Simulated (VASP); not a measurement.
# MnRh (Pm-3m) in VASP: a series of runs

The runs below take MnRh through single point, with PBEsol.

Everything below comes from runs of VASP 6.6.1. Logs are shortened: lines on timing, memory, paths and dates and some standing lists are left out, and cuts for length are marked.

## 1. The cell of the first run

Symmetry: Pm-3m, No. 221, cubic system. Conventional cell: a = 2.924 Å, b = 2.924 Å, c = 2.924 Å, α = 90.00°, β = 90.00°, γ = 90.00°. Within 3.3 Å of Mn (site symmetry m-3m) lie 8 Rh at 2.53 Å and 6 Mn at 2.92 Å. Rh (site symmetry m-3m) has 8 Mn at 2.53 Å and 6 Rh at 2.92 Å within 3.3 Å.

## 2. Single point, PBEsol (12.50 Å³/atom)

File INCAR:

```
SYSTEM = MnRh
PREC = Accurate
ENCUT = 520
EDIFF = 1E-7
ISMEAR = 0
SIGMA = 0.15
LREAL = .FALSE.
LASPH = .TRUE.
NELM = 60
ALGO = Normal
ISIF = 2
LWAVE = .FALSE.
LCHARG = .FALSE.
GGA = PS
NBANDS = 21
```

File KPOINTS:

```
regular mesh
0
G
  16 16 16
  0 0 0
```

File POSCAR:

```
MnRh
1.0
    2.9239397623      0.0000000000      0.0000000000
    0.0000000000      2.9239397623      0.0000000000
    0.0000000000      0.0000000000      2.9239397623
Mn Rh
1 1
Direct
    0.0000000000      0.0000000000      0.0000000000
    0.5000000000      0.5000000000      0.5000000000
```

Potentials or basis: VASP PAW PBE potentials, release 64 (Mn_pv, Rh_pv).

The run is started by

```console
cat potpaw_PBE.64/Mn_pv/POTCAR potpaw_PBE.64/Rh_pv/POTCAR > POTCAR
mpirun -np 1 vasp_std > vasp.out
```

OUTCAR:

```text
SYSTEM = MnRh
   PREC = Accurate
   ENCUT = 520
   EDIFF = 1E-7
   ISMEAR = 0
   LREAL = .FALSE.
   LASPH = .TRUE.
   NELM = 60
   ISIF = 2
   GGA = PS

 ion  position               nearest neighbor table
   1  0.000  0.000  0.000-   2 2.53   2 2.53   2 2.53   2 2.53   2 2.53   2 2.53   2 2.53   2 2.53

   2  0.500  0.500  0.500-   1 2.53   1 2.53   1 2.53   1 2.53   1 2.53   1 2.53   1 2.53   1 2.53

  LATTYP: Found a simple cubic cell.
 ALAT       =     2.9239397623

  Lattice vectors:

 A1 = (   2.9239397623,   0.0000000000,   0.0000000000)
 A2 = (   0.0000000000,   2.9239397623,   0.0000000000)
 A3 = (   0.0000000000,   0.0000000000,   2.9239397623)

Analysis of symmetry for initial positions (statically):
=====================================================================
 Subroutine PRICEL returns:
 Original cell was already a primitive cell.

 Routine SETGRP: Setting up the symmetry group for a
 simple cubic supercell.

 Subroutine GETGRP returns: Found 48 space group operations
 (whereof 48 operations were pure point group operations)
 out of a pool of 48 trial point group operations.

The static configuration has the point symmetry O_h .

Analysis of symmetry for dynamics (positions and initial velocities):
=====================================================================
 Subroutine PRICEL returns:
 Original cell was already a primitive cell.

 Routine SETGRP: Setting up the symmetry group for a
 simple cubic supercell.

 Subroutine GETGRP returns: Found 48 space group operations
 (whereof 48 operations were pure point group operations)
 out of a pool of 48 trial point group operations.

The dynamic configuration has the point symmetry O_h .

 Subroutine INISYM returns: Found 48 space group operations
 (whereof 48 operations are pure point group operations),
 and found     1 'primitive' translations

----------------------------------------------------------------------------------------

                                     Primitive cell

  volume of cell :      24.9980

  direct lattice vectors                    reciprocal lattice vectors
     2.923939762  0.000000000  0.000000000     0.342004310  0.000000000  0.000000000
     0.000000000  2.923939762  0.000000000     0.000000000  0.342004310  0.000000000
     0.000000000  0.000000000  2.923939762     0.000000000  0.000000000  0.342004310

  length of vectors
     2.923939762  2.923939762  2.923939762     0.342004310  0.342004310  0.342004310

  position of ions in fractional coordinates (direct lattice)
     0.000000000  0.000000000  0.000000000
     0.500000000  0.500000000  0.500000000

  ion indices of the primitive-cell ions
   primitive index   ion index
                 1           1
                 2           2

----------------------------------------------------------------------------------------

 KPOINTS: regular mesh

Automatic generation of k-mesh.
 Grid dimensions read from file:
 generate k-points for:   16   16   16

 Generating k-lattice:

  Cartesian coordinates                     Fractional coordinates (reciprocal lattice)
     0.021375269  0.000000000  0.000000000     0.062500000  0.000000000  0.000000000
     0.000000000  0.021375269  0.000000000     0.000000000  0.062500000  0.000000000
     0.000000000  0.000000000  0.021375269     0.000000000  0.000000000  0.062500000

  Length of vectors
     0.021375269  0.021375269  0.021375269

  Shift w.r.t. Gamma in fractional coordinates (k-lattice)
     0.000000000  0.000000000  0.000000000

 Subroutine IBZKPT returns following result:
 ===========================================

 Found    165 irreducible k-points:

 Following reciprocal coordinates:
            Coordinates               Weight
  0.000000  0.000000  0.000000      1.000000
  0.062500  0.000000  0.000000      6.000000
  0.125000  0.000000  0.000000      6.000000
  0.187500  0.000000  0.000000      6.000000
  0.250000  0.000000  0.000000      6.000000
  0.312500  0.000000  0.000000      6.000000
[... 16 lines left out ...]
  0.437500  0.125000  0.000000     24.000000
  0.500000  0.125000  0.000000     12.000000
 [... further k-points ...]
   k-points           NKPTS =    165   k-points in BZ     NKDIM =    165   number of bands    NBANDS=     21
   number of dos      NEDOS =    301   number of ions     NIONS =      2
   total plane-waves  NPLWV =  13824
   dimension x,y,z NGX =    24 NGY =   24 NGZ =   24
   dimension x,y,z NGXF=    48 NGYF=   48 NGZF=   48
   ions per type =               1   1
   NGX,Y,Z   is equivalent  to a cutoff of  13.65, 13.65, 13.65 a.u.
   NGXF,Y,Z  is equivalent  to a cutoff of  27.29, 27.29, 27.29 a.u.
 SYSTEM =  MnRh
   PREC   = accura    normal or accurate (medium, high low for compatibility)
   ISTART =      0    job   : 0-new  1-cont  2-samecut
   ICHARG =      2    charge: 1-file 2-atom 10-const
   ISPIN  =      1    spin polarized calculation?
   LNONCOLLINEAR =      F non collinear calculations
   LSORBIT =      F    spin-orbit coupling
   LASPH  =      T    aspherical Exc in radial PAW
   ENCUT  =  520.0 eV  38.22 Ry    6.18 a.u.   5.44  5.44  5.44*2*pi/ulx,y,z
   NELM   =     60;   NELMIN=  2; NELMDL= -5     # of ELM steps
   EDIFF  = 0.1E-06   stopping-criterion for ELM
   LREAL  =      F    real-space projection
   EDIFFG = 0.1E-05   stopping-criterion for IOM
   NSW    =      0    number of steps for IOM
   IBRION =     -1    ionic relax: 0-MD 1-quasi-New 2-CG
   NFREE  =      0    steps in history (QN), initial steepest desc. (CG)
   ISIF   =      2    stress and relaxation
   ISYM   =      2    0-nonsym 1-usesym 2-fastsym
   POTIM  = 0.5000    time-step for ionic-motion
   TEBEG  =    0.0;   TEEND  =   0.0 temperature during run
   PSTRESS=    0.0 pullay stress
   NELECT =      28.0000    total number of electrons
   NUPDOWN=      -1.0000    fix difference up-down
   EMIN   =  10.00;   EMAX   =-10.00  energy-range for DOS
   EFERMI =   0.00;   METHOD = LEGACY
   ISMEAR =     0;   SIGMA  =   0.15  broadening in eV -4-tet -1-fermi 0-gaus
   EFERMI_NEDOS =   21; number of points for ismear=-14 and -15
   IALGO  =     38    algorithm
   IMIX   =      4    mixing-type and parameters
     AMIX     =   0.40;   BMIX     =  1.00
     AMIX_MAG =   1.60;   BMIX_MAG =  1.00
  volume/ion in A,a.u.               =      12.50        84.35
  Fermi-wavevector in a.u.,A,eV,Ry     =   1.700170  3.212856 39.328715  2.890579
  Thomas-Fermi vector in A             =   2.780354
   LORBIT       =      0    0 simple, 1 ext, 2 COOP (PROOUT), +10 PAW based schemes
   GGA     = PS    functional components
   LHFCALC =     F    Hartree Fock is set to
   AEXX    =    0.0000 exact exchange contribution
   IVDW    =     0    specifies the selected vdW correction
   LEPSILON=     F    determine dielectric tensor
   LRPA    =     F    only Hartree local field effects (RPA)
 non-spin polarized calculation
 Gauss-broadening in eV      SIGMA  =   0.15
  energy-cutoff  :      520.00
  volume of cell :       25.00
 maximum number of plane-waves:       695
 NGX is ok and might be reduce to    24
   NGX = 11   NGY = 11   NGZ = 11

 number of electron      27.9999998 magnetization

 Free energy of the ion-electron system (eV)
  ---------------------------------------------------
  ext. energy  EPLUGINS =         0.00000000
  ---------------------------------------------------
  free energy    TOTEN  =       -17.08647972 eV

  energy without entropy =      -17.02116383  energy(sigma->0) =      -17.05382177

 E-fermi :  11.0993     XC(G=0): -14.0686

 val. band max:       11.0969108468   @ k =   0.3125   0.2500   0.0000
 cond. band min:      11.1004295833   @ k =   0.4375   0.3750   0.1250
 fundamental gap:      0.0035187365
 Fermi energy:        11.0993261457

 k-point     1 :       0.0000    0.0000    0.0000
  band No.  band energies     occupation
      1     -36.8600      2.00000
      2     -36.8600      2.00000
      3     -36.8600      2.00000
      4     -35.5437      2.00000
      5     -35.5437      2.00000
      6     -35.5437      2.00000
[... 13 lines left out ...]
     20      20.6415      0.00000
     21      28.8457      0.00000

 k-point     2 :       0.0625    0.0000    0.0000
  band No.  band energies     occupation
      1     -36.8614      2.00000
      2     -36.8580      2.00000
      3     -36.8580      2.00000
      4     -35.5520      2.00000
      5     -35.5450      2.00000
      6     -35.5450      2.00000
[... 13 lines left out ...]
     20      20.8527      0.00000
     21      28.7159      0.00000

 k-point     3 :       0.1250    0.0000    0.0000
  band No.  band energies     occupation
      1     -36.8654      2.00000
      2     -36.8525      2.00000
      3     -36.8525      2.00000
      4     -35.5759      2.00000
      5     -35.5489      2.00000
      6     -35.5489      2.00000
[... 13 lines left out ...]
     20      21.4481      0.00000
     21      28.3872      0.00000

 k-point     4 :       0.1875    0.0000    0.0000
  band No.  band energies     occupation
      1     -36.8712      2.00000
      2     -36.8442      2.00000
      3     -36.8442      2.00000
      4     -35.6118      2.00000
      5     -35.5548      2.00000
      6     -35.5548      2.00000
[... 13 lines left out ...]
     20      22.3422      0.00000
     21      27.9743      0.00000

 k-point     5 :       0.2500    0.0000    0.0000
  band No.  band energies     occupation
      1     -36.8777      2.00000
      2     -36.8343      2.00000
      3     -36.8343      2.00000
      4     -35.6543      2.00000
      5     -35.5619      2.00000
      6     -35.5619      2.00000
[... 13 lines left out ...]
     20      23.4490      0.00000
     21      27.5677      0.00000

 k-point     6 :       0.3125    0.0000    0.0000
  band No.  band energies     occupation
      1     -36.8839      2.00000
      2     -36.8242      2.00000
      3     -36.8242      2.00000
      4     -35.6969      2.00000
      5     -35.5691      2.00000
      6     -35.5691      2.00000
[... 13 lines left out ...]
     20      24.6993      0.00000
     21      27.2212      0.00000

 k-point     7 :       0.3750    0.0000    0.0000
  band No.  band energies     occupation
      1     -36.8888      2.00000
      2     -36.8156      2.00000
      3     -36.8156      2.00000
      4     -35.7332      2.00000
      5     -35.5753      2.00000
      6     -35.5753      2.00000
[... 13 lines left out ...]
     20      26.0338      0.00000
     21      26.9625      0.00000
[... 291 lines left out ...]
      1     -36.8920      2.00000
      2     -36.8367      2.00000
      3     -36.8299      2.00000
      4     -35.6579      2.00000
      5     -35.5740      2.00000
      6     -35.5635      2.00000
[... 13 lines left out ...]
     20      23.9004      0.00000
     21      27.6216      0.00000

 k-point    21 :       0.3125    0.1250    0.0000
  band No.  band energies     occupation
      1     -36.8981      2.00000
      2     -36.8349      2.00000
      3     -36.8210      2.00000
      4     -35.6919      2.00000
      5     -35.5806      2.00000
      6     -35.5692      2.00000
[... 13 lines left out ...]
     20      25.0601      0.00000
     21      27.1950      0.00000

 k-point    22 :       0.3750    0.1250    0.0000
  band No.  band energies     occupation
      1     -36.9022      2.00000
      2     -36.8345      2.00000
      3     -36.8135      2.00000
      4     -35.7205      2.00000
      5     -35.5860      2.00000
      6     -35.5742      2.00000
[... 13 lines left out ...]
     20      26.3299      0.00000
     21      26.7762      0.00000

 k-point    23 :       0.4375    0.1250    0.0000
  band No.  band energies     occupation
      1     -36.9044      2.00000
      2     -36.8349      2.00000
      3     -36.8084      2.00000
      4     -35.7395      2.00000
      5     -35.5897      2.00000
      6     -35.5775      2.00000
[... 13 lines left out ...]
     20      26.2891      0.00000
     21      27.6509      0.00000

 k-point    24 :       0.5000    0.1250    0.0000
  band No.  band energies     occupation
      1     -36.9050      2.00000
      2     -36.8352      2.00000
      3     -36.8066      2.00000
      4     -35.7461      2.00000
      5     -35.5910      2.00000
      6     -35.5787      2.00000
[... 13 lines left out ...]
     20      25.7510      0.00000
     21      27.7091      0.00000

 [... further k-points ...]
[... 5 lines left out ...]
  --------------------------------------------------------------------------------------
  -------------------------------------------------------------------------------------
  Total       -0.7088246     -0.7088246     -0.7088246     -0.0000000     -0.0000000     -0.0000000
  in kB      -45.4301424    -45.4301424    -45.4301424     -0.0000000     -0.0000000     -0.0000000
  external PRESSURE =     -45.4301424 kB  Pullay stress =       0.0000000 kB

 VOLUME and BASIS-vectors are now :
 -----------------------------------------------------------------------------
  energy-cutoff  :      520.00
  volume of cell :       25.00
      direct lattice vectors                 reciprocal lattice vectors
     2.923939762  0.000000000  0.000000000     0.342004310  0.000000000  0.000000000
     0.000000000  2.923939762  0.000000000     0.000000000  0.342004310  0.000000000
     0.000000000  0.000000000  2.923939762     0.000000000  0.000000000  0.342004310

 POSITION                                       TOTAL-FORCE (eV/Angst)
 -----------------------------------------------------------------------------------
      0.00000      0.00000      0.00000         0.000000      0.000000      0.000000
      1.46197      1.46197      1.46197         0.000000      0.000000      0.000000
 -----------------------------------------------------------------------------------
    total drift:                                0.000000      0.000000     -0.000000

  FREE ENERGIE OF THE ION-ELECTRON SYSTEM (eV)
  ---------------------------------------------------
  free  energy   TOTEN  =       -17.0864797175 eV

  energy  without entropy=      -17.0211638261  energy(sigma->0) =      -17.05382177
```

Run time: 1.7 min. Hardware: 1 thread of Intel Xeon 8259CL, shared host; peak memory 0.21 GiB.

What came out:

- Free energy: -17.0865 eV
- Pressure: -4.5 GPa
- Band gap on the k mesh: zero (bands 14 and 15 overlap by 1.45 eV)

Levels at points of the mesh, in eV from the Fermi level:
```tsv
k point	band 10	band 11	band 12	band 13	band 14	band 15	band 16	band 17	band 18	band 19
(0.00, 0.00, 0.00)	-2.44	-2.44	-2.44	-0.02	-0.02	1.30	1.30	1.30	9.54	9.54
(0.50, 0.00, 0.00)	-2.62	-2.62	-2.05	-1.27	-0.90	-0.90	-0.11	1.38	1.40	15.65
(0.50, 0.50, 0.00)	-3.95	-0.23	-0.22	0.09	0.54	0.74	0.74	1.71	1.71	8.64
(0.50, 0.50, 0.50)	-2.32	-2.32	-2.32	-0.15	-0.15	0.59	0.59	9.21	9.21	9.21
```

Caveat: the cell stands under tension; the PAW data sets were made with another functional, which shifts forces and pressure a little; the run has no spin polarisation.

## 3. Single point, PBEsol (13.33 Å³/atom)

This run uses another cell than the first one, of 13.33 Å³/atom.

File INCAR:

```
PREC = Accurate
ENCUT = 520
EDIFF = 1E-6
ISMEAR = 0
SIGMA = 0.15
LREAL = F
LASPH = T
NELM = 100
ALGO = Fast
ISIF = 2
LWAVE = F
LCHARG = F
GGA = PS
NBANDS = 21
```

File KPOINTS:

```
regular mesh
0
Gamma
  16 16 16
```

File POSCAR:

```
MnRh
1.0
    2.9874929526      0.0000000000      0.0000000000
    0.0000000000      2.9874929526      0.0000000000
    0.0000000000      0.0000000000      2.9874929526
Mn Rh
1 1
Direct
    0.0000000000      0.0000000000      0.0000000000
    0.5000000000      0.5000000000      0.5000000000
```

Potentials or basis: VASP PAW PBE potentials, release 64 (Mn_pv, Rh_pv).

The run is started by

```console
cat potpaw_PBE.64/Mn_pv/POTCAR potpaw_PBE.64/Rh_pv/POTCAR > POTCAR
mpirun -np 1 vasp_std > vasp.out
```

Wall time 1.9 min (1 thread of Intel Xeon 8259CL, shared host); peak memory 0.21 GiB.

It converged, with:

| Item | Value |
| --- | --- |
| Free energy | -16.9622 eV |
| Pressure | -18.6 GPa |
| Band gap on the k mesh | zero (bands 14 and 15 overlap by 1.30 eV) |

Levels at points of the mesh, in eV from the Fermi level:
```tsv
k point	band 12	band 13	band 14	band 15	band 16	band 17
(0.00, 0.00, 0.00)	-2.23	-0.01	-0.01	1.17	1.17	1.17
(0.50, 0.00, 0.00)	-1.82	-1.17	-0.81	-0.81	-0.08	1.23
(0.50, 0.50, 0.00)	-0.21	0.09	0.49	0.75	0.75	1.54
(0.50, 0.50, 0.50)	-2.12	-0.16	-0.16	0.54	0.54	8.76
```

Caveat: the cell stands under tension; the PAW data sets were made with another functional, which shifts forces and pressure a little; the run has no spin polarisation.
